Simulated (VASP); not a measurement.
# MnZn (P-6m2) in VASP: single point with PBEsol

Aim: the single point of MnZn with PBEsol.

All numbers are computed with VASP 6.6.1; they aren't measurements. Logs are shortened: lines on timing, memory, paths and dates and some standing lists are left out, and cuts for length are marked.

## 1. The cell of the first run

Symmetry: P-6m2, No. 187, hexagonal system. The conventional cell has a = 2.641 Å, b = 2.641 Å, c = 4.401 Å, α = 90.00°, β = 90.00°, γ = 120.00°. Mn (site symmetry -6m2) has 6 Mn at 2.64 Å and 6 Zn at 2.68 Å within 3.5 Å. Within 3.5 Å of Zn (site symmetry -6m2) lie 6 Zn at 2.64 Å and 6 Mn at 2.68 Å.

## 2. Single point, PBEsol, collinear spin, ferromagnetic start

File INCAR:

```
SYSTEM = MnZn
  PREC = Accurate
  ENCUT = 520
  EDIFF = 1E-6
  ISMEAR = 0
  SIGMA = 0.15
  LREAL = .FALSE.
  LASPH = .TRUE.
  NELM = 150
  ALGO = Normal
  ISIF = 2
  LWAVE = .FALSE.
  LCHARG = .FALSE.
  ISPIN = 2
  MAGMOM = 2.7 0
  LORBIT = 11
  LMAXMIX = 4
  GGA = PS
  NBANDS = 24
```

File KPOINTS:

```
regular mesh
0
G
  21 21 12
  0 0 0
```

File POSCAR:

```
MnZn
1.0
    2.6414918477      0.0000000000      0.0000000000
   -1.3207459238      2.2875990440      0.0000000000
    0.0000000000      0.0000000000      4.4009490000
Mn Zn
1 1
Direct
    0.6666666667      0.3333333333      0.5000000000
    0.3333333333      0.6666666667      0.0000000000
```

Potentials or basis: VASP PAW PBE potentials, release 64 (Mn_pv, Zn).

Command:

```
cat potpaw_PBE.64/Mn_pv/POTCAR potpaw_PBE.64/Zn/POTCAR > POTCAR
mpirun -np 1 vasp_std > vasp.out
```

OUTCAR:

```text
SYSTEM = MnZn
   PREC = Accurate
   ENCUT = 520
   EDIFF = 1E-6
   ISMEAR = 0
   LREAL = .FALSE.
   LASPH = .TRUE.
   NELM = 150
   ISIF = 2
   ISPIN = 2
   LORBIT = 11
   GGA = PS

 ion  position               nearest neighbor table
   1  0.667  0.333  0.500-   2 2.68   2 2.68   2 2.68   2 2.68   2 2.68   2 2.68
   2  0.333  0.667  0.000-   1 2.68   1 2.68   1 2.68   1 2.68   1 2.68   1 2.68

  LATTYP: Found a hexagonal cell.
 ALAT       =     2.6414918477
 C/A-ratio  =     1.6660846422

  Lattice vectors:

 A1 = (   2.6414918477,   0.0000000000,   0.0000000000)
 A2 = (  -1.3207459238,   2.2875990440,   0.0000000000)
 A3 = (   0.0000000000,   0.0000000000,   4.4009490000)

Analysis of symmetry for initial positions (statically):
=====================================================================
 Subroutine PRICEL returns:
 Original cell was already a primitive cell.

 Routine SETGRP: Setting up the symmetry group for a
 hexagonal supercell.

 Subroutine GETGRP returns: Found 12 space group operations
 (whereof 12 operations were pure point group operations)
 out of a pool of 24 trial point group operations.

The static configuration has the point symmetry D_3h.

Analysis of symmetry for dynamics (positions and initial velocities):
=====================================================================
 Subroutine PRICEL returns:
 Original cell was already a primitive cell.

 Routine SETGRP: Setting up the symmetry group for a
 hexagonal supercell.

 Subroutine GETGRP returns: Found 12 space group operations
 (whereof 12 operations were pure point group operations)
 out of a pool of 24 trial point group operations.

The dynamic configuration has the point symmetry D_3h.

Analysis of structural, dynamic, and magnetic symmetry:
=====================================================================
 Subroutine PRICEL returns:
 Original cell was already a primitive cell.

 Routine SETGRP: Setting up the symmetry group for a
 hexagonal supercell.

 Subroutine GETGRP returns: Found 12 space group operations
 (whereof 12 operations were pure point group operations)
 out of a pool of 24 trial point group operations.

The overall configuration has the point symmetry D_3h.

 Subroutine INISYM returns: Found 12 space group operations
 (whereof 12 operations are pure point group operations),
 and found     1 'primitive' translations

----------------------------------------------------------------------------------------

                                     Primitive cell

  volume of cell :      26.5935

  direct lattice vectors                    reciprocal lattice vectors
     2.641491848  0.000000000  0.000000000     0.378573949  0.218569771  0.000000000
    -1.320745924  2.287599044  0.000000000     0.000000000  0.437139543  0.000000000
     0.000000000  0.000000000  4.400949000     0.000000000  0.000000000  0.227223719

  length of vectors
     2.641491848  2.641491848  4.400949000     0.437139543  0.437139543  0.227223719

  position of ions in fractional coordinates (direct lattice)
     0.666666667  0.333333333  0.500000000
     0.333333333  0.666666667  0.000000000

  ion indices of the primitive-cell ions
   primitive index   ion index
                 1           1
                 2           2

----------------------------------------------------------------------------------------

 KPOINTS: regular mesh

Automatic generation of k-mesh.
 Grid dimensions read from file:
 generate k-points for:   21   21   12

 Generating k-lattice:

  Cartesian coordinates                     Fractional coordinates (reciprocal lattice)
     0.018027331  0.010408084  0.000000000     0.047619048 -0.000000000  0.000000000
     0.000000000  0.020816169  0.000000000     0.000000000  0.047619048  0.000000000
     0.000000000  0.000000000  0.018935310     0.000000000  0.000000000  0.083333333

  Length of vectors
     0.020816169  0.020816169  0.018935310

  Shift w.r.t. Gamma in fractional coordinates (k-lattice)
     0.000000000  0.000000000  0.000000000

 Subroutine IBZKPT returns following result:
 ===========================================

 Found    336 irreducible k-points:

 Following reciprocal coordinates:
            Coordinates               Weight
  0.000000  0.000000  0.000000      1.000000
  0.047619  0.000000  0.000000      6.000000
  0.095238  0.000000  0.000000      6.000000
  0.142857  0.000000  0.000000      6.000000
  0.190476  0.000000  0.000000      6.000000
  0.238095  0.000000  0.000000      6.000000
[... 16 lines left out ...]
  0.142857  0.095238  0.000000     12.000000
  0.190476  0.095238  0.000000     12.000000
 [... further k-points ...]
   k-points           NKPTS =    336   k-points in BZ     NKDIM =    336   number of bands    NBANDS=     24
   number of dos      NEDOS =    301   number of ions     NIONS =      2
   total plane-waves  NPLWV =  14400
   dimension x,y,z NGX =    20 NGY =   20 NGZ =   36
   dimension x,y,z NGXF=    40 NGYF=   40 NGZF=   72
   ions per type =               1   1
   NGX,Y,Z   is equivalent  to a cutoff of  12.59, 12.59, 13.60 a.u.
   NGXF,Y,Z  is equivalent  to a cutoff of  25.17, 25.17, 27.20 a.u.
 SYSTEM =  MnZn
   PREC   = accura    normal or accurate (medium, high low for compatibility)
   ISTART =      0    job   : 0-new  1-cont  2-samecut
   ICHARG =      2    charge: 1-file 2-atom 10-const
   ISPIN  =      2    spin polarized calculation?
   LNONCOLLINEAR =      F non collinear calculations
   LSORBIT =      F    spin-orbit coupling
   LASPH  =      T    aspherical Exc in radial PAW
   ENCUT  =  520.0 eV  38.22 Ry    6.18 a.u.   4.91  4.91  8.18*2*pi/ulx,y,z
   NELM   =    150;   NELMIN=  2; NELMDL= -5     # of ELM steps
   EDIFF  = 0.1E-05   stopping-criterion for ELM
   LREAL  =      F    real-space projection
   EDIFFG = 0.1E-04   stopping-criterion for IOM
   NSW    =      0    number of steps for IOM
   IBRION =     -1    ionic relax: 0-MD 1-quasi-New 2-CG
   NFREE  =      0    steps in history (QN), initial steepest desc. (CG)
   ISIF   =      2    stress and relaxation
   ISYM   =      2    0-nonsym 1-usesym 2-fastsym
   POTIM  = 0.5000    time-step for ionic-motion
   TEBEG  =    0.0;   TEEND  =   0.0 temperature during run
   PSTRESS=    0.0 pullay stress
   NELECT =      25.0000    total number of electrons
   NUPDOWN=      -1.0000    fix difference up-down
   EMIN   =  10.00;   EMAX   =-10.00  energy-range for DOS
   EFERMI =   0.00;   METHOD = LEGACY
   ISMEAR =     0;   SIGMA  =   0.15  broadening in eV -4-tet -1-fermi 0-gaus
   EFERMI_NEDOS =   21; number of points for ismear=-14 and -15
   IALGO  =     38    algorithm
   IMIX   =      4    mixing-type and parameters
     AMIX     =   0.40;   BMIX     =  1.00
     AMIX_MAG =   1.60;   BMIX_MAG =  1.00
  volume/ion in A,a.u.               =      13.30        89.73
  Fermi-wavevector in a.u.,A,eV,Ry     =   1.603724  3.030599 34.993246  2.571931
  Thomas-Fermi vector in A             =   2.700342
   LORBIT       =     11    0 simple, 1 ext, 2 COOP (PROOUT), +10 PAW based schemes
   GGA     = PS    functional components
   LHFCALC =     F    Hartree Fock is set to
   AEXX    =    0.0000 exact exchange contribution
   IVDW    =     0    specifies the selected vdW correction
   LEPSILON=     F    determine dielectric tensor
   LRPA    =     F    only Hartree local field effects (RPA)
 spin polarized calculation
 Gauss-broadening in eV      SIGMA  =   0.15
  energy-cutoff  :      520.00
  volume of cell :       26.59
 maximum number of plane-waves:       756
 NGX is ok and might be reduce to    20
   NGX =  9   NGY =  9   NGZ = 17

 number of electron      25.0000007 magnetization       2.3976391

 Free energy of the ion-electron system (eV)
  ---------------------------------------------------
  ext. energy  EPLUGINS =         0.00000000
  ---------------------------------------------------
  free energy    TOTEN  =       -10.86652786 eV

  energy without entropy =      -10.84395214  energy(sigma->0) =      -10.85524000

 E-fermi :   5.5920     XC(G=0): -12.6452

 val. band max:        5.5889613596   @ k =   0.2381   0.0000   0.2500
 cond. band min:       5.5949602565   @ k =   0.2381   0.1905   0.1667
 fundamental gap:      0.0059988970
 Fermi energy:         5.5919868676

 spin component 1

 k-point     1 :       0.0000    0.0000    0.0000
  band No.  band energies     occupation
      1     -43.1440      1.00000
      2     -42.8676      1.00000
      3     -42.8676      1.00000
      4      -4.1277      1.00000
      5      -2.1193      1.00000
      6      -1.6853      1.00000
[... 16 lines left out ...]
     23      27.2652      0.00000
     24      30.7266      0.00000

 k-point     2 :       0.0476    0.0000    0.0000
  band No.  band energies     occupation
      1     -43.1431      1.00000
      2     -42.8744      1.00000
      3     -42.8692      1.00000
      4      -4.0580      1.00000
      5      -2.1023      1.00000
      6      -1.6953      1.00000
[... 16 lines left out ...]
     23      28.6534      0.00000
     24      29.9319      0.00000

 k-point     3 :       0.0952    0.0000    0.0000
  band No.  band energies     occupation
      1     -43.1403      1.00000
      2     -42.8941      1.00000
      3     -42.8739      1.00000
      4      -3.8513      1.00000
      5      -2.0545      1.00000
      6      -1.7216      1.00000
[... 16 lines left out ...]
     23      29.0633      0.00000
     24      29.8531      0.00000
[... 514 lines left out ...]
 k-point    23 :       0.1429    0.0952    0.0000
  band No.  band energies     occupation
      1     -43.1284      1.00000
      2     -42.9760      1.00000
      3     -42.8981      1.00000
      4      -2.8884      1.00000
      5      -1.8751      1.00000
      6      -1.8203      1.00000
[... 16 lines left out ...]
     23      27.4233      0.00000
     24      28.2512      0.00000

 k-point    24 :       0.1905    0.0952    0.0000
  band No.  band energies     occupation
      1     -43.1224      1.00000
      2     -43.0156      1.00000
      3     -42.9106      1.00000
      4      -2.4475      1.00000
      5      -1.8293      1.00000
      6      -1.7528      1.00000
[... 16 lines left out ...]
     23      26.4877      0.00000
     24      28.8910      0.00000

 [... further k-points ...]

 spin component 2

 k-point     1 :       0.0000    0.0000    0.0000
  band No.  band energies     occupation
      1     -40.4641      1.00000
      2     -40.4641      1.00000
      3     -40.3918      1.00000
      4      -4.0264      1.00000
      5      -2.0680      1.00000
      6      -1.6885      1.00000
[... 16 lines left out ...]
     23      27.3163      0.00000
     24      31.1135      0.00000

 k-point     2 :       0.0476    0.0000    0.0000
  band No.  band energies     occupation
      1     -40.4715      1.00000
      2     -40.4658      1.00000
      3     -40.3908      1.00000
      4      -3.9565      1.00000
      5      -2.0523      1.00000
      6      -1.6984      1.00000
[... 16 lines left out ...]
     23      28.8324      0.00000
     24      30.0175      0.00000

 k-point     3 :       0.0952    0.0000    0.0000
  band No.  band energies     occupation
      1     -40.4931      1.00000
      2     -40.4709      1.00000
      3     -40.3877      1.00000
      4      -3.7492      1.00000
      5      -2.0080      1.00000
      6      -1.7246      1.00000
[... 16 lines left out ...]
     23      29.2775      0.00000
     24      30.2217      0.00000
[... 514 lines left out ...]
 k-point    23 :       0.1429    0.0952    0.0000
  band No.  band energies     occupation
      1     -40.5827      1.00000
      2     -40.4972      1.00000
      3     -40.3741      1.00000
      4      -2.7902      1.00000
      5      -1.8440      1.00000
      6      -1.8123      1.00000
[... 16 lines left out ...]
     23      28.0818      0.00000
     24      28.5740      0.00000

 k-point    24 :       0.1905    0.0952    0.0000
  band No.  band energies     occupation
      1     -40.6260      1.00000
      2     -40.5106      1.00000
      3     -40.3674      1.00000
      4      -2.3779      1.00000
      5      -1.8000      1.00000
      6      -1.7244      1.00000
[... 16 lines left out ...]
     23      27.1410      0.00000
     24      29.2001      0.00000

 [... further k-points ...]

------------------------ aborting loop because EDIFF is reached ----------------------------------------

  FORCE on cell =-STRESS in cart. coord.  units (eV):
  Direction    XX          YY          ZZ          XY          YZ          ZX
  --------------------------------------------------------------------------------------
  -------------------------------------------------------------------------------------
  Total       -1.3251163     -1.3251163     -1.2788526     -0.0000000      0.0000000      0.0000000
  in kB      -79.8342181    -79.8342181    -77.0469672     -0.0000000      0.0000000      0.0000000
  external PRESSURE =     -78.9051345 kB  Pullay stress =       0.0000000 kB

 VOLUME and BASIS-vectors are now :
 -----------------------------------------------------------------------------
  energy-cutoff  :      520.00
  volume of cell :       26.59
      direct lattice vectors                 reciprocal lattice vectors
     2.641491848  0.000000000  0.000000000     0.378573949  0.218569771  0.000000000
    -1.320745924  2.287599044  0.000000000     0.000000000  0.437139543  0.000000000
     0.000000000  0.000000000  4.400949000     0.000000000  0.000000000  0.227223719

 POSITION                                       TOTAL-FORCE (eV/Angst)
 -----------------------------------------------------------------------------------
      1.32075      0.76253      2.20047        -0.000000      0.000000      0.000000
     -0.00000      1.52507      0.00000         0.000000      0.000000      0.000000
 -----------------------------------------------------------------------------------
    total drift:                               -0.000003      0.000002      0.000000

  FREE ENERGIE OF THE ION-ELECTRON SYSTEM (eV)
  ---------------------------------------------------
  free  energy   TOTEN  =       -10.8665278622 eV

  energy  without entropy=      -10.8439521365  energy(sigma->0) =      -10.85524000

 total charge

# of ion       s       p       d       tot
------------------------------------------
    1        0.333   6.264   5.062  11.659
    2        0.620   0.545   9.725  10.891
--------------------------------------------------
tot          0.953   6.809  14.788  22.550

 magnetization (x)

# of ion       s       p       d       tot
------------------------------------------
    1        0.001   0.015   2.369   2.386
    2       -0.027  -0.035   0.016  -0.047
--------------------------------------------------
tot         -0.026  -0.020   2.385   2.340
```

Run time: 4.6 min. Hardware: 1 thread of Intel Xeon Platinum 8488C (Sapphire Rapids), shared host; peak memory 0.41 GiB.

What came out:

* Free energy: -10.8665 eV
* Pressure: -7.9 GPa
* Net moment: 2.40 μB per cell
* Site moments: Mn +2.39; Zn -0.05 μB
* Valence electrons inside the program's atomic spheres: Mn 11.66; Zn 10.89

Caveat: the cell stands under tension; the PAW data sets were made with another functional, which shifts forces and pressure a little.
